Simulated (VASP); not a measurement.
**Which magnetic order does NiS take?**

Wanted: the lowest of several collinear orders of NiS. The start is a cell from a database of measured crystal structures.

Program: VASP 6.6.1. Level of theory: PBE, DFT+U (Ni d 6 eV), spin-polarised, from parallel moments; plane waves and PAW (Ni, S), in the first sound run; inputs show where later runs differ. Results are calculated unless marked as measured.

The database entry behind the starting cell differs from later determinations by our own check (about 0.4 % short), so it need not match the best structure at ambient conditions.

### Step 1. Starting point

It takes space group P6_3/mmc (No. 194, hexagonal). Conventional cell: a = 3.425 Å, b = 3.425 Å, c = 5.340 Å, α = 90.00°, β = 90.00°, γ = 120.00°. Nearest to Ni lie 6 S at 2.39 Å and 2 Ni at 2.67 Å. Nearest to S lie 6 Ni at 2.39 Å. Farther neighbours and most contacts between anions are not listed.

### Step 2. Magnetic order, 4 atoms, start order ferro

Each run starts from other signs of the moments at the same geometry and cutoff; gentle mixing helps it keep them. Any wave vector in a name is a fraction of the reciprocal vectors of the first cell as typed.

File INCAR:

```
SYSTEM = NiS
PREC = Accurate
ENCUT = 350
EDIFF = 1E-06
NELM = 150
ISMEAR = -1
SIGMA = 0.05
LREAL = .FALSE.
ALGO = Normal
GGA = PE
NBANDS = 25
ISPIN = 2
MAGMOM = 2 2 0 0
LDAU = .TRUE.
LDAUTYPE = 2
LDAUL = 2 -1
LDAUU = 6 0
LDAUJ = 0 0
LDAUPRINT = 1
LASPH = .TRUE.
LMAXMIX = 4
LORBIT = 11
LWAVE = .FALSE.
LCHARG = .TRUE.
KPAR = 4
AMIX = 0.2
BMIX = 1E-04
AMIX_MAG = 0.8
BMIX_MAG = 1E-04
```

File POSCAR:

```
NiS
1.0
    3.4250000000      0.0000000000      0.0000000000
   -1.7125000000      2.9661370080      0.0000000000
    0.0000000000      0.0000000000      5.3400000000
Ni S
2 2
Direct
    0.0000000000      0.0000000000      0.0000000000
    0.0000000000      0.0000000000      0.5000000000
    0.3333333333      0.6666666667      0.2500000000
    0.6666666667      0.3333333333      0.7500000000
```

File KPOINTS:

```
Automatic mesh
0
Gamma
10 10 6
0 0 0
```

PAW data sets: Ni and S (PBE family, release 64).

The run is started by

```sh
mpirun -np 4 vasp_std
```

What it wrote:

```text
[banner, memory and clock lines left out]
running    4 mpi-ranks, on    1 nodes
 distrk:  each k-point on    1 cores,    4 groups
 distr:  one band on    1 cores,    1 groups

 POSCAR found type information on POSCAR NiS
 POSCAR found :  2 types and       4 ions
 LDA part: xc-table for (Slater+PW92), standard interpolation
 POSCAR, INCAR and KPOINTS ok, starting setup
 FFT: planning ... GRIDC
 FFT: planning ... GRID_SOFT
 FFT: planning ... GRID
 WAVECAR not read
 entering main loop
       N       E                     dE             d eps       ncg     rms          rms(c)
DAV:   1     0.183995713041E+03    0.18400E+03   -0.11355E+04  5688   0.110E+03
DAV:   2     0.198357274604E+01   -0.18201E+03   -0.17047E+03  5919   0.260E+02
DAV:   3    -0.131617711954E+02   -0.15145E+02   -0.14752E+02  6718   0.881E+01
DAV:   4    -0.134935970299E+02   -0.33183E+00   -0.33102E+00  6752   0.131E+01
DAV:   5    -0.135022309014E+02   -0.86339E-02   -0.86311E-02  6969   0.211E+00    0.216E+01
DAV:   6    -0.129164336714E+02    0.58580E+00   -0.89382E+00  6728   0.531E+01    0.164E+01
DAV:   7    -0.134953263534E+02   -0.57889E+00   -0.10939E+00  6751   0.165E+01    0.116E+01
DAV:   8    -0.140892334474E+02   -0.59391E+00   -0.59840E-01  8251   0.113E+01    0.951E+00
DAV:   9    -0.143797080185E+02   -0.29047E+00   -0.48786E-01  7912   0.177E+01    0.707E+00
DAV:  10    -0.145258624044E+02   -0.14615E+00   -0.10005E+00  8071   0.239E+01    0.263E+00
DAV:  11    -0.146204742327E+02   -0.94612E-01   -0.46310E-01  6409   0.917E+00    0.105E+00
DAV:  12    -0.146192032136E+02    0.12710E-02   -0.37530E-02  7752   0.244E+00    0.672E-01
DAV:  13    -0.146222918336E+02   -0.30886E-02   -0.10103E-02  8118   0.103E+00    0.487E-01
DAV:  14    -0.146222506781E+02    0.41155E-04   -0.15418E-03  7826   0.821E-01    0.308E-01
DAV:  15    -0.146234868363E+02   -0.12362E-02   -0.16017E-03  7316   0.102E+00    0.120E-01
DAV:  16    -0.146237979681E+02   -0.31113E-03   -0.10482E-03  8597   0.491E-01    0.434E-02
DAV:  17    -0.146238520887E+02   -0.54121E-04   -0.36455E-04  7886   0.174E-01    0.439E-02
DAV:  18    -0.146238549425E+02   -0.28538E-05   -0.36278E-05  7133   0.582E-02    0.276E-02
DAV:  19    -0.146238609642E+02   -0.60217E-05   -0.71925E-06  6481   0.386E-02    0.209E-02
DAV:  20    -0.146238659650E+02   -0.50008E-05   -0.68975E-06  7189   0.702E-02    0.647E-03
DAV:  21    -0.146238668416E+02   -0.87657E-06   -0.41085E-06  4893   0.269E-02
   1 F= -.14623867E+02 E0= -.14623275E+02  d E =-.118281E-02  mag=     3.9936
```

It took 30 s on 4 MPI ranks of Intel Xeon Platinum 8259CL at 2.50GHz (Skylake/Cascade Lake), shared host; peak memory 0.79 GiB.

The logs omit lines about the potential files and the build; timing stands in the text.

Parts of OUTCAR (step 2):

```text
ion  position               nearest neighbor table
   1  0.000  0.000  0.000-   3 2.39   4 2.39   4 2.39   3 2.39   4 2.39   3 2.39   2 2.67   2 2.67

  LATTYP: Found a hexagonal cell.
 ALAT       =     3.4250000000
 C/A-ratio  =     1.5591240876

 Subroutine GETGRP returns: Found 24 space group operations
 (whereof 12 operations were pure point group operations)

The static configuration has the point symmetry D_3d.
 The point group associated with its full space group is D_6h.

 Found     56 irreducible k-points:

   k-points           NKPTS =     56   k-points in BZ     NKDIM =     56   number of bands    NBANDS=     25

   dimension x,y,z NGX =    24 NGY =   24 NGZ =   36
   dimension x,y,z NGXF=    48 NGYF=   48 NGZF=   72

   ENCUT  =  350.0 eV  25.72 Ry    5.07 a.u.   5.22  5.22  8.15*2*pi/ulx,y,z

   NELECT =      32.0000    total number of electrons

 k-points in reciprocal lattice and weights: Automatic mesh
   0.00000000  0.00000000  0.00000000       0.002
   0.10000000  0.00000000  0.00000000       0.010
   0.20000000  0.00000000  0.00000000       0.010
   0.30000000 -0.00000000  0.00000000       0.010
   0.40000000  0.00000000  0.00000000       0.010
   0.50000000  0.00000000  0.00000000       0.005
   0.10000000  0.10000000  0.00000000       0.010
   0.20000000  0.10000000  0.00000000       0.020
   0.30000000  0.10000000  0.00000000       0.020
[...]
0.40000000  0.20000000  0.50000000       0.010
   0.30000000  0.30000000  0.50000000       0.010

atom =   1  type =  1  l = 2

 onsite density matrix

spin component  1

  0.9855  0.0000 -0.0000 -0.0234  0.0000
  0.0000  1.0025 -0.0000  0.0000 -0.0234
 -0.0000 -0.0000  0.9718  0.0000  0.0000
 -0.0234  0.0000  0.0000  1.0025 -0.0000
  0.0000 -0.0234  0.0000 -0.0000  0.9855

spin component  2

  0.7141 -0.0000 -0.0000  0.3439 -0.0000
 -0.0000  0.4789  0.0000 -0.0000  0.3439
 -0.0000  0.0000  0.9649 -0.0000  0.0000
  0.3439 -0.0000 -0.0000  0.4789  0.0000
 -0.0000  0.3439  0.0000  0.0000  0.7141

 occupancies and eigenvectors

  o =  0.2331  v =  0.0000  0.0000  0.0000  0.0000  0.0000  0.5815 -0.0000 -0.0000 -0.8135  0.0000      0.0000  0.0000  0.0000  0.0000  0.0000  0.0000  0.0000  0.0000  0.0000  0.0000
  o =  0.2331  v =  0.0000  0.0000  0.0000  0.0000  0.0000  0.0000  0.8135  0.0000 -0.0000 -0.5815      0.0000  0.0000  0.0000  0.0000  0.0000  0.0000  0.0000  0.0000  0.0000  0.0000
  o =  0.9599  v =  0.0000  0.0000  0.0000  0.0000  0.0000  0.8135  0.0000 -0.0000  0.5815  0.0000      0.0000  0.0000  0.0000  0.0000  0.0000  0.0000  0.0000  0.0000  0.0000  0.0000
  o =  0.9599  v =  0.0000  0.0000  0.0000  0.0000  0.0000  0.0000 -0.5815  0.0000  0.0000 -0.8135      0.0000  0.0000  0.0000  0.0000  0.0000  0.0000  0.0000  0.0000  0.0000  0.0000
  o =  0.9649  v =  0.0000  0.0000  0.0000  0.0000  0.0000  0.0000 -0.0000 -1.0000  0.0000 -0.0000      0.0000  0.0000  0.0000  0.0000  0.0000  0.0000  0.0000  0.0000  0.0000  0.0000
  o =  0.9692  v = -0.8191  0.0000 -0.0000 -0.5737  0.0000  0.0000  0.0000  0.0000  0.0000  0.0000      0.0000  0.0000  0.0000  0.0000  0.0000  0.0000  0.0000  0.0000  0.0000  0.0000
  o =  0.9692  v =  0.0000  0.5737 -0.0000  0.0000  0.8191  0.0000  0.0000  0.0000  0.0000  0.0000      0.0000  0.0000  0.0000  0.0000  0.0000  0.0000  0.0000  0.0000  0.0000  0.0000
  o =  0.9718  v = -0.0000  0.0000  1.0000 -0.0000  0.0000  0.0000  0.0000  0.0000  0.0000  0.0000      0.0000  0.0000  0.0000  0.0000  0.0000  0.0000  0.0000  0.0000  0.0000  0.0000
  o =  1.0189  v = -0.5737 -0.0000  0.0000  0.8191  0.0000  0.0000  0.0000  0.0000  0.0000  0.0000      0.0000  0.0000  0.0000  0.0000  0.0000  0.0000  0.0000  0.0000  0.0000  0.0000
  o =  1.0189  v = -0.0000  0.8191 -0.0000  0.0000 -0.5737  0.0000  0.0000  0.0000  0.0000  0.0000      0.0000  0.0000  0.0000  0.0000  0.0000  0.0000  0.0000  0.0000  0.0000  0.0000

atom =   2  type =  1  l = 2

 onsite density matrix

spin component  1

  0.9855 -0.0000 -0.0000  0.0234  0.0000
 -0.0000  1.0025  0.0000  0.0000  0.0234
 -0.0000  0.0000  0.9718 -0.0000  0.0000
  0.0234  0.0000 -0.0000  1.0025  0.0000
  0.0000  0.0234  0.0000  0.0000  0.9855

spin component  2

  0.7141  0.0000 -0.0000 -0.3439 -0.0000
  0.0000  0.4789 -0.0000 -0.0000 -0.3439
 -0.0000 -0.0000  0.9649 -0.0000  0.0000
 -0.3439 -0.0000 -0.0000  0.4789 -0.0000
 -0.0000 -0.3439  0.0000 -0.0000  0.7141

 occupancies and eigenvectors

  o =  0.2331  v =  0.0000  0.0000  0.0000  0.0000  0.0000 -0.5815  0.0000 -0.0000 -0.8135  0.0000      0.0000  0.0000  0.0000  0.0000  0.0000  0.0000  0.0000  0.0000  0.0000  0.0000
  o =  0.2331  v =  0.0000  0.0000  0.0000  0.0000  0.0000 -0.0000 -0.8135  0.0000 -0.0000 -0.5815      0.0000  0.0000  0.0000  0.0000  0.0000  0.0000  0.0000  0.0000  0.0000  0.0000
  o =  0.9599  v =  0.0000  0.0000  0.0000  0.0000  0.0000  0.8135 -0.0000 -0.0000 -0.5815  0.0000      0.0000  0.0000  0.0000  0.0000  0.0000  0.0000  0.0000  0.0000  0.0000  0.0000
  o =  0.9599  v =  0.0000  0.0000  0.0000  0.0000  0.0000  0.0000  0.5815  0.0000 -0.0000 -0.8135      0.0000  0.0000  0.0000  0.0000  0.0000  0.0000  0.0000  0.0000  0.0000  0.0000
  o =  0.9649  v =  0.0000  0.0000  0.0000  0.0000  0.0000 -0.0000 -0.0000  1.0000  0.0000  0.0000      0.0000  0.0000  0.0000  0.0000  0.0000  0.0000  0.0000  0.0000  0.0000  0.0000
  o =  0.9692  v = -0.8191 -0.0000 -0.0000  0.5737  0.0000  0.0000  0.0000  0.0000  0.0000  0.0000      0.0000  0.0000  0.0000  0.0000  0.0000  0.0000  0.0000  0.0000  0.0000  0.0000
  o =  0.9692  v =  0.0000  0.5737  0.0000  0.0000 -0.8191  0.0000  0.0000  0.0000  0.0000  0.0000      0.0000  0.0000  0.0000  0.0000  0.0000  0.0000  0.0000  0.0000  0.0000  0.0000
  o =  0.9718  v =  0.0000 -0.0000  1.0000  0.0000  0.0000  0.0000  0.0000  0.0000  0.0000  0.0000      0.0000  0.0000  0.0000  0.0000  0.0000  0.0000  0.0000  0.0000  0.0000  0.0000
  o =  1.0189  v =  0.5737 -0.0000 -0.0000  0.8191  0.0000  0.0000  0.0000  0.0000  0.0000  0.0000      0.0000  0.0000  0.0000  0.0000  0.0000  0.0000  0.0000  0.0000  0.0000  0.0000
  o =  1.0189  v =  0.0000 -0.8191 -0.0000 -0.0000 -0.5737  0.0000  0.0000  0.0000  0.0000  0.0000      0.0000  0.0000  0.0000  0.0000  0.0000  0.0000  0.0000  0.0000  0.0000  0.0000

 average (electrostatic) potential at core
       1 -84.0771       2 -84.0771       3 -83.0061       4 -83.0061

 E-fermi :   8.5273

 spin component 1
 k-point     1 :       0.0000    0.0000    0.0000
  band No.  band energies     occupation
    ...
     14       7.2707      1.00000
     15       7.2707      1.00000
     16       7.9219      0.99999
     17       8.2405      0.99678
     18       8.2405      0.99678
     19      12.3325      0.00000
     20      12.8043      0.00000
     21      15.3479      0.00000
     22      15.3479      0.00000
     23      17.6728      0.00000
    ...

 k-point     2 :       0.1000    0.0000    0.0000
  band No.  band energies     occupation
    ...
     14       6.4956      1.00000
     15       6.9963      1.00000
     16       7.7468      1.00000
     17       7.9668      0.99999
     18       8.2969      0.99014
     19      12.9955      0.00000
     20      13.4362      0.00000
     21      15.0452      0.00000
     22      15.7879      0.00000
     23      16.9840      0.00000
    ...

 k-point     3 :       0.2000    0.0000    0.0000
  band No.  band energies     occupation
    ...
     14       5.1388      1.00000
     15       6.3946      1.00000
     16       6.6561      1.00000
     17       7.9951      0.99998
     18       8.3659      0.96188
     19      13.3637      0.00000
     20      14.3033      0.00000
     21      15.0087      0.00000
     22      15.6187      0.00000
     23      16.3580      0.00000
    ...

 k-point     4 :       0.3000   -0.0000    0.0000
  band No.  band energies     occupation
    ...
     14       4.1897      1.00000
     15       5.4432      1.00000
     16       5.7384      1.00000
     17       7.7581      1.00000
     18       8.4022      0.92426
     19      12.8739      0.00000
     20      13.6520      0.00000
     21      13.9807      0.00000
     22      15.4271      0.00000
     23      17.1762      0.00000
    ...

 k-point     5 :       0.4000    0.0000    0.0000
  band No.  band energies     occupation
    ...
     14       4.0429      1.00000
     15       4.3891      1.00000
     16       5.2166      1.00000
     17       7.2172      1.00000
     18       8.4178      0.89946
     19      12.5273      0.00000
     20      13.0395      0.00000
     21      13.3879      0.00000
     22      14.8365      0.00000
     23      17.9956      0.00000
    ...

 k-point     6 :       0.5000    0.0000    0.0000
  band No.  band energies     occupation
    ...
     14       3.8468      1.00000
     15       3.9765      1.00000
     16       5.0085      1.00000
     17       6.8941      1.00000
     18       8.4219      0.89178
     19      12.4214      0.00000
     20      12.9013      0.00000
     21      13.1529      0.00000
     22      14.6327      0.00000
     23      17.8919      0.00000
    ...

  Total        4.0946513      4.0946513      5.1831413      0.0000000      0.0000000     -0.0000000
  in kB      120.9301148    120.9301148    153.0772272      0.0000000      0.0000000     -0.0000000
  external PRESSURE =     131.6458189 kB  Pullay stress =       0.0000000 kB

  energy-cutoff  :      350.00
  volume of cell :       54.25
      direct lattice vectors                 reciprocal lattice vectors
     3.425000000  0.000000000  0.000000000     0.291970803  0.168569422  0.000000000
    -1.712500000  2.966137008  0.000000000     0.000000000  0.337138843  0.000000000
     0.000000000  0.000000000  5.340000000     0.000000000  0.000000000  0.187265918

 POSITION                                       TOTAL-FORCE (eV/Angst)
 -----------------------------------------------------------------------------------
      0.00000      0.00000      0.00000         0.000000      0.000000      0.000000
      0.00000      0.00000      2.67000         0.000000      0.000000      0.000000
     -0.00000      1.97742      1.33500         0.000000     -0.000000     -0.000000
      1.71250      0.98871      4.00500        -0.000000     -0.000000      0.000000
 -----------------------------------------------------------------------------------
    total drift:                               -0.000000      0.000000      0.000000

  FREE ENERGIE OF THE ION-ELECTRON SYSTEM (eV)
  ---------------------------------------------------
  free  energy   TOTEN  =       -14.6238668416 eV

  energy  without entropy=      -14.6226840361  energy(sigma->0) =      -14.62327544

 total charge
# of ion       s       p       d       tot
------------------------------------------
    1        0.393   0.476   8.271   9.139
    2        0.393   0.476   8.271   9.139
    3        1.321   2.475   0.000   3.796
    4        1.321   2.475   0.000   3.796
--------------------------------------------------
tot          3.428   5.900  16.542  25.871

 magnetization (x)
# of ion       s       p       d       tot
------------------------------------------
    1        0.015   0.024   1.595   1.634
    2        0.015   0.024   1.595   1.634
    3        0.034   0.219   0.000   0.253
    4        0.034   0.219   0.000   0.253
--------------------------------------------------
tot          0.098   0.486   3.190   3.773

[... 6 further parts left out ...]
```

The magnetic state follows from one typed start and may not be the lowest. The gap is read on the k-mesh alone, so it is an upper bound where the band edges lie off the mesh.

Numbers from this step:

```
electronic cycles                                 : 21
electrons                                         : 32
free energy (TOTEN)                               : -14.62 eV
energy at zero smearing                           : -14.62 eV
Fermi energy                                      : 8.527 eV
moment of the cell, from the last line of the log : 3.994 μB
metallic                                          : no
gap on the k-mesh                                 : 0.2024 eV
least direct gap on the k-mesh                    : 0.3103 eV
```

Spin moment in the PAW sphere by atom:

```
atom  spin moment in the PAW sphere (μB)
 Ni1                                1.63
 Ni2                                1.63
  S3                                0.25
  S4                                0.25
```

Spin density in the ac plane at fractional y = 0.000, with atoms of Ni within 0.2 Å of it.

Ten even steps from '0' (0.0 e/Å³) to '9' (2.8 e/Å³), each cell a mean:
```
76200000000036
22100000000012
00000000000000
00000000000000
00000000000000
00000000000000
00000000000000
00000000000000
43100000000023
86200000000037
97200000000037
54200000000024
11000000000001
00000000000000
00000000000000
00000000000000
00000000000000
00000000000000
11100000000012
65200000000035
97300000000038
```
Columns run along a (3.4 Å), rows up along c (5.3 Å). Atoms in or near the plane, at fractional coordinates: Ni at (0.00, 0.00), Ni at (0.00, 0.50).

Valence density in the ac plane at fractional y = 0.000, with atoms of Ni within 0.2 Å of it. It is the smooth field of the valence electrons, not physical close to the nuclei.

Ten steps, logarithmic in the rise over the least value, from '0' (0 e/Å³) to '9' (13 e/Å³), each cell a mean:
```
98741000002479
87521111111357
54311111111234
22111222221112
11111222221111
11111222221111
22111222211112
65321111111245
87531100011368
99741000002579
99741000002579
88631000011468
66421111111246
33211122211123
11111222221111
10111222221110
11111222221111
43211111111124
76421111111357
98631000002478
99741000002589
```
Columns run along a (3.4 Å), rows up along c (5.3 Å). Atoms in or near the plane, at fractional coordinates: Ni at (0.00, 0.00), Ni at (0.00, 0.50).

The largest moment at the end is 1.63 μB, and the moments of the cell sum to 3.99 μB.

[end of part 1 of 4]

[Lines on the potential files, build, host, timing and source positions are cut from VASP's logs without a mark.]

[Logs are printed without paths, hosts, clocks, repeated set-up lines and the standing remarks that a program may print on its own settings, such as how far it seeks lower states.]

[Hosts, paths, dates, database ids (printed as entryN), source tags and the programs' standing remarks are cut or masked in the printed files.]

[Runs that stopped without an error message from VASP are left out.]

[In band tables of VASP the shares of atoms and orbitals are scaled to a sum of 1 inside the atoms' spheres.]
